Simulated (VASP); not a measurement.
# TaCuN2 (R-3m) in VASP: single point with r2SCAN

Aim: the single point of TaCuN2 with r2SCAN.

All numbers are computed with VASP 6.6.1; they aren't measurements. Logs are shortened: lines on timing, memory, paths and dates and some standing lists are left out, and cuts for length are marked.

## 1. The cell of the first run

Symmetry: R-3m, No. 166, trigonal system. Conventional cell: a = 3.153 Å, b = 3.153 Å, c = 17.545 Å, α = 90.00°, β = 90.00°, γ = 120.00°. Ta (site symmetry -3m) has 6 N at 2.11 Å within 2.8 Å. Cu (site symmetry -3m) has 2 N at 1.86 Å within 2.5 Å. Within 2.5 Å of N (site symmetry 3m) lie 1 Cu at 1.86 Å and 3 Ta at 2.11 Å.

## 2. Single point, r2SCAN

POSCAR

```
TaCuN2
1.0
    1.5766991006      0.9103076502      5.8481935751
   -1.5766991006      0.9103076502      5.8481935751
    0.0000000000     -1.8206153004      5.8481935751
Ta Cu N
1 1 2
Direct
    0.5000000000      0.5000000000      0.5000000000
    0.0000000000      0.0000000000      0.0000000000
    0.1059450000      0.1059450000      0.1059450000
    0.8940550000      0.8940550000      0.8940550000
```

INCAR.step1

```
PREC = Accurate
ENCUT = 520
ISMEAR = -1
SIGMA = 0.01
LREAL = F
LASPH = T
NELM = 100
NBANDS = 24
GGA = PE
ALGO = Normal
EDIFF = 1E-4
LWAVE = T
LCHARG = F
```

INCAR.step2

```
PREC = Accurate
ENCUT = 520
EDIFF = 1E-6
ISMEAR = -1
SIGMA = 0.01
LREAL = F
LASPH = T
NELM = 100
ALGO = Normal
ISIF = 2
LWAVE = F
LCHARG = F
METAGGA = R2SCAN
LMIXTAU = T
NBANDS = 24
ISTART = 1
```

KPOINTS

```
Automatic mesh
0
Gamma
  11 11 11
```

Potentials or basis: VASP PAW PBE potentials, release 64 (Ta_pv, Cu, N).

Command:

```sh
cat potpaw_PBE.64/Ta_pv/POTCAR potpaw_PBE.64/Cu/POTCAR potpaw_PBE.64/N/POTCAR > POTCAR
cp INCAR.step1 INCAR
mpirun -np 1 vasp_std > vasp.out
cp INCAR.step2 INCAR
mpirun -np 1 vasp_std > vasp.out
```

OUTCAR:

```text
PREC = Accurate
   ENCUT = 520
   EDIFF = 1E-6
   ISMEAR = -1
   LREAL = F
   LASPH = T
   NELM = 100
   ISIF = 2
   METAGGA = R2SCAN
   ISTART = 1

 ion  position               nearest neighbor table
   1  0.500  0.500  0.500-   3 2.11   3 2.11   4 2.11   4 2.11   3 2.11   4 2.11
   2  0.000  0.000  0.000-   3 1.86   4 1.86
   3  0.106  0.106  0.106-   2 1.86   1 2.11   1 2.11   1 2.11
   4  0.894  0.894  0.894-   2 1.86   1 2.11   1 2.11   1 2.11

  LATTYP: Found a trigonal (rhomboedric) cell.
 ALAT       =     6.1250312786
 COS(alpha) =     0.8674709717

  Lattice vectors:

 A1 = (   1.5766991006,   0.9103076502,   5.8481935751)
 A2 = (  -1.5766991006,   0.9103076502,   5.8481935751)
 A3 = (   0.0000000000,  -1.8206153004,   5.8481935751)

Analysis of symmetry for initial positions (statically):
=====================================================================
 Subroutine PRICEL returns:
 Original cell was already a primitive cell.

 Routine SETGRP: Setting up the symmetry group for a
 trigonal (rhombohedral) supercell.

 Subroutine GETGRP returns: Found 12 space group operations
 (whereof 12 operations were pure point group operations)
 out of a pool of 12 trial point group operations.

The static configuration has the point symmetry D_3d.

Analysis of symmetry for dynamics (positions and initial velocities):
=====================================================================
 Subroutine PRICEL returns:
 Original cell was already a primitive cell.

 Routine SETGRP: Setting up the symmetry group for a
 trigonal (rhombohedral) supercell.

 Subroutine GETGRP returns: Found 12 space group operations
 (whereof 12 operations were pure point group operations)
 out of a pool of 12 trial point group operations.

The dynamic configuration has the point symmetry D_3d.

 Subroutine INISYM returns: Found 12 space group operations
 (whereof 12 operations are pure point group operations),
 and found     1 'primitive' translations

----------------------------------------------------------------------------------------

                                     Primitive cell

  volume of cell :      50.3628

  direct lattice vectors                    reciprocal lattice vectors
     1.576699101  0.910307650  5.848193575     0.317118212  0.183088285  0.056997657
    -1.576699101  0.910307650  5.848193575    -0.317118212  0.183088285  0.056997657
     0.000000000 -1.820615300  5.848193575     0.000000000 -0.366176570  0.056997657

  length of vectors
     6.125031279  6.125031279  6.125031279     0.370586041  0.370586041  0.370586041

  position of ions in fractional coordinates (direct lattice)
     0.500000000  0.500000000  0.500000000
     0.000000000  0.000000000  0.000000000
     0.105945000  0.105945000  0.105945000
     0.894055000  0.894055000  0.894055000

  ion indices of the primitive-cell ions
   primitive index   ion index
                 1           1
                 2           2
                 3           3
                 4           4

----------------------------------------------------------------------------------------

 KPOINTS: Automatic mesh

Automatic generation of k-mesh.
 Grid dimensions read from file:
 generate k-points for:   11   11   11

 Generating k-lattice:

  Cartesian coordinates                     Fractional coordinates (reciprocal lattice)
     0.028828928  0.016644390  0.005181605     0.090909091 -0.000000000  0.000000000
    -0.028828928  0.016644390  0.005181605    -0.000000000  0.090909091  0.000000000
     0.000000000 -0.033288779  0.005181605     0.000000000  0.000000000  0.090909091

  Length of vectors
     0.033689640  0.033689640  0.033689640

  Shift w.r.t. Gamma in fractional coordinates (k-lattice)
     0.000000000  0.000000000  0.000000000

 Subroutine IBZKPT returns following result:
 ===========================================

 Found    146 irreducible k-points:

 Following reciprocal coordinates:
            Coordinates               Weight
  0.000000  0.000000  0.000000      1.000000
  0.090909 -0.000000  0.000000      6.000000
  0.181818 -0.000000 -0.000000      6.000000
  0.272727  0.000000 -0.000000      6.000000
  0.363636  0.000000 -0.000000      6.000000
  0.454545 -0.000000 -0.000000      6.000000
[... 16 lines left out ...]
 -0.272727  0.181818  0.000000     12.000000
 -0.181818  0.181818  0.000000      6.000000
 [... further k-points ...]
   k-points           NKPTS =    146   k-points in BZ     NKDIM =    146   number of bands    NBANDS=     24
   number of dos      NEDOS =    301   number of ions     NIONS =      4
   total plane-waves  NPLWV = 110592
   dimension x,y,z NGX =    48 NGY =   48 NGZ =   48
   dimension x,y,z NGXF=    96 NGYF=   96 NGZF=   96
   ions per type =               1   1   2
   NGX,Y,Z   is equivalent  to a cutoff of  13.03, 13.03, 13.03 a.u.
   NGXF,Y,Z  is equivalent  to a cutoff of  26.06, 26.06, 26.06 a.u.
 SYSTEM =  unknown system
   PREC   = accura    normal or accurate (medium, high low for compatibility)
   ISTART =      1    job   : 0-new  1-cont  2-samecut
   ICHARG =      0    charge: 1-file 2-atom 10-const
   ISPIN  =      1    spin polarized calculation?
   LNONCOLLINEAR =      F non collinear calculations
   LSORBIT =      F    spin-orbit coupling
   LASPH  =      T    aspherical Exc in radial PAW
   ENCUT  =  520.0 eV  38.22 Ry    6.18 a.u.  11.39 11.39 11.39*2*pi/ulx,y,z
   NELM   =    100;   NELMIN=  2; NELMDL=  0     # of ELM steps
   EDIFF  = 0.1E-05   stopping-criterion for ELM
   LREAL  =      F    real-space projection
   EDIFFG = 0.1E-04   stopping-criterion for IOM
   NSW    =      0    number of steps for IOM
   IBRION =     -1    ionic relax: 0-MD 1-quasi-New 2-CG
   NFREE  =      0    steps in history (QN), initial steepest desc. (CG)
   ISIF   =      2    stress and relaxation
   ISYM   =      2    0-nonsym 1-usesym 2-fastsym
   POTIM  = 0.5000    time-step for ionic-motion
   TEBEG  =    0.0;   TEEND  =   0.0 temperature during run
   PSTRESS=    0.0 pullay stress
   NELECT =      32.0000    total number of electrons
   NUPDOWN=      -1.0000    fix difference up-down
   EMIN   =  10.00;   EMAX   =-10.00  energy-range for DOS
   EFERMI =   0.00;   METHOD = LEGACY
   ISMEAR =    -1;   SIGMA  =   0.01  broadening in eV -4-tet -1-fermi 0-gaus
   EFERMI_NEDOS =   21; number of points for ismear=-14 and -15
   IALGO  =     38    algorithm
   IMIX   =      4    mixing-type and parameters
     AMIX     =   0.40;   BMIX     =  1.00
     AMIX_MAG =   1.60;   BMIX_MAG =  1.00
  volume/ion in A,a.u.               =      12.59        84.97
  Fermi-wavevector in a.u.,A,eV,Ry     =   1.407413  2.659625 26.950566  1.980811
  Thomas-Fermi vector in A             =   2.529674
   LORBIT       =      0    0 simple, 1 ext, 2 COOP (PROOUT), +10 PAW based schemes
   METAGGA = R2SCAN    functional components
   LHFCALC =     F    Hartree Fock is set to
   AEXX    =    0.0000 exact exchange contribution
   IVDW    =     0    specifies the selected vdW correction
   LEPSILON=     F    determine dielectric tensor
   LRPA    =     F    only Hartree local field effects (RPA)
 non-spin polarized calculation
  energy-cutoff  :      520.00
  volume of cell :       50.36
 maximum number of plane-waves:      1373
 NGX is ok and might be reduce to    48
   NGX = 23   NGY = 23   NGZ = 23

 number of electron      32.0000003 magnetization

 Free energy of the ion-electron system (eV)
  ---------------------------------------------------
  ext. energy  EPLUGINS =         0.00000000
  ---------------------------------------------------
  free energy    TOTEN  =       -80.53257597 eV

  energy without entropy =      -80.53257597  energy(sigma->0) =      -80.53257597

 E-fermi :   5.0954     XC(G=0): -12.1761

 val. band max:        4.8069561501   @ k =   0.4545   0.4545   0.4545
 cond. band min:       5.5928206483   @ k =  -0.4545   0.0909   0.0909
 fundamental gap:      0.7858644982
 Fermi energy:         5.0953508937

 k-point     1 :       0.0000    0.0000    0.0000
  band No.  band energies     occupation
      1     -31.9671      2.00000
      2     -31.6459      2.00000
      3     -31.6459      2.00000
      4     -12.2646      2.00000
      5      -9.6003      2.00000
      6      -2.8556      2.00000
[... 16 lines left out ...]
     23      12.9224      0.00000
     24      14.6590      0.00000

 k-point     2 :       0.0909   -0.0000    0.0000
  band No.  band energies     occupation
      1     -31.9581      2.00000
      2     -31.6954      2.00000
      3     -31.6563      2.00000
      4     -12.1096      2.00000
      5      -9.6875      2.00000
      6      -2.7017      2.00000
[... 16 lines left out ...]
     23      14.0382      0.00000
     24      14.6602      0.00000

 k-point     3 :       0.1818   -0.0000   -0.0000
  band No.  band energies     occupation
      1     -31.9343      2.00000
      2     -31.8255      2.00000
      3     -31.6842      2.00000
      4     -11.6894      2.00000
      5      -9.9099      2.00000
      6      -2.2722      2.00000
[... 16 lines left out ...]
     23      14.6623      0.00000
     24      15.0315      0.00000
[... 514 lines left out ...]
 k-point    23 :      -0.2727    0.1818    0.0000
  band No.  band energies     occupation
      1     -32.1217      2.00000
      2     -31.8664      2.00000
      3     -31.8379      2.00000
      4     -10.5693      2.00000
      5     -10.2500      2.00000
      6      -1.3469      2.00000
[... 16 lines left out ...]
     23      13.4892      0.00000
     24      14.6702      0.00000

 k-point    24 :      -0.1818    0.1818    0.0000
  band No.  band energies     occupation
      1     -32.0315      2.00000
      2     -31.8877      2.00000
      3     -31.7778      2.00000
      4     -10.8778      2.00000
      5     -10.2395      2.00000
      6      -1.5250      2.00000
[... 16 lines left out ...]
     23      14.4309      0.00000
     24      14.6610      0.00000

 [... further k-points ...]

------------------------ aborting loop because EDIFF is reached ----------------------------------------

  FORCE on cell =-STRESS in cart. coord.  units (eV):
  Direction    XX          YY          ZZ          XY          YZ          ZX
  --------------------------------------------------------------------------------------
  -------------------------------------------------------------------------------------
  Total       -0.8968627     -0.8968627     -1.2290950      0.0000000      0.0000000      0.0000000
  in kB      -28.5316261    -28.5316261    -39.1008338      0.0000000      0.0000000      0.0000000
  external PRESSURE =     -32.0546953 kB  Pullay stress =       0.0000000 kB

 VOLUME and BASIS-vectors are now :
 -----------------------------------------------------------------------------
  energy-cutoff  :      520.00
  volume of cell :       50.36
      direct lattice vectors                 reciprocal lattice vectors
     1.576699101  0.910307650  5.848193575     0.317118212  0.183088285  0.056997657
    -1.576699101  0.910307650  5.848193575    -0.317118212  0.183088285  0.056997657
     0.000000000 -1.820615300  5.848193575     0.000000000 -0.366176570  0.056997657

 POSITION                                       TOTAL-FORCE (eV/Angst)
 -----------------------------------------------------------------------------------
      0.00000      0.00000      8.77229         0.000000     -0.000000     -0.000000
      0.00000      0.00000      0.00000        -0.000000     -0.000000      0.000000
      0.00000      0.00000      1.85876        -0.000000     -0.000000      0.173519
      0.00000      0.00000     15.68582        -0.000000      0.000000     -0.173519
 -----------------------------------------------------------------------------------
    total drift:                                0.000000     -0.000000      0.000000

  FREE ENERGIE OF THE ION-ELECTRON SYSTEM (eV)
  ---------------------------------------------------
  free  energy   TOTEN  =       -80.5325759731 eV

  energy  without entropy=      -80.5325759731  energy(sigma->0) =      -80.53257597
```

It took 20 min on 1 thread of Intel Xeon 6975P-C (Granite Rapids), shared host; peak memory 0.48 GiB.

What came out:

```yaml
Free_energy: -80.5326 eV
Pressure: -3.2 GPa
Largest_force: 0.174 eV/Å
Band_gap_on_the_k_mesh: 0.79 eV (least direct gap 1.08 eV)
```

Forces on the atoms (eV/Å):
```
Ta   0.000  0.000  0.000
Cu   0.000  0.000  0.000
N    0.000  0.000  0.174
N    0.000  0.000 -0.174
```

Caveat: the cell stands under tension; the PAW data sets were made with another functional, which shifts forces and pressure a little; spin-orbit coupling is left out, which moves the levels of the heavy elements; an odd mesh through Γ misses points on the zone boundary, where band edges can lie.
